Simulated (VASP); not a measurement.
# PdPt: single point with PBEsol

Crystal: PdPt.

```
Pd Pt
1.0
     9.66409    0.00000    0.00000
     4.03992    2.65099    0.00000
     8.07984    2.41429    4.72039
Pd Pt
4 4
Direct
  0.00350 0.99077 0.99917
  0.99628 0.00273 0.49988
  0.50177 0.99825 0.99891
  0.49816 0.00720 0.50174
  0.24990 0.49446 0.25312
  0.25023 0.49732 0.75023
  0.75038 0.49828 0.25072
  0.74975 0.49713 0.75148
```

```
Program                : VASP 6.6.1
Task                   : single point
Functional             : PBEsol
Potentials or basis    : VASP PAW PBE potentials, release 64 (Pd, Pt)
Cutoff                 : 400 eV
k mesh                 : 2 × 3 × 2
Occupations            : fermi-dirac, width 0.15 eV
Spin                   : no spin polarisation
Dipole correction      : no
Further INCAR settings : ALGO = Normal; EDIFF = 1e-06; NBANDS = 50
```

```yaml
Pressure: -5.6 GPa
Largest_force: 0.332 eV/Å
Band_gap_on_the_k_mesh: zero (bands 40 and 41 overlap by 0.58 eV)
```

Forces in eV/Å, atoms in the order of the input:
```
Pd   0.089  0.219  0.079
Pd   0.207 -0.047  0.019
Pd  -0.017 -0.012  0.092
Pd  -0.245 -0.184 -0.127
Pt  -0.051 -0.004 -0.100
Pt   0.063  0.051  0.055
Pt  -0.032  0.009 -0.033
Pt  -0.015 -0.032  0.014
```

Stress tensor (GPa, compression positive):
```
-4.46  1.21  1.13
 1.21 -4.25 -2.35
 1.13 -2.35 -8.04
```

Levels at points of the mesh, in eV from the Fermi level:
```csv
k point,band 37,band 38,band 39,band 40,band 41,band 42,band 43,band 44
"(0.00, 0.00, 0.00)",-0.02,0.06,0.11,0.26,0.27,0.35,0.38,2.44
"(0.50, 0.00, 0.00)",-0.72,-0.68,-0.63,-0.54,-0.06,-0.03,2.09,2.10
"(0.00, 0.00, 0.50)",-0.71,-0.70,-0.60,-0.57,-0.05,-0.04,2.08,2.12
"(0.50, 0.00, 0.50)",-1.30,-1.28,0.01,0.02,0.24,0.24,1.98,2.00
```

It took 48 s on 1 thread of Intel(R) Xeon(R) 6975P-C (Granite Rapids), on a shared host, peak memory 0.34 GiB.

Caveat: the k points lie up to 0.67 Å⁻¹ apart, too coarse for converged energies and pressures of a metal; the PAW data sets were made with another functional, which shifts forces and pressure a little; spin-orbit coupling is left out, which moves the levels of the heavy elements.
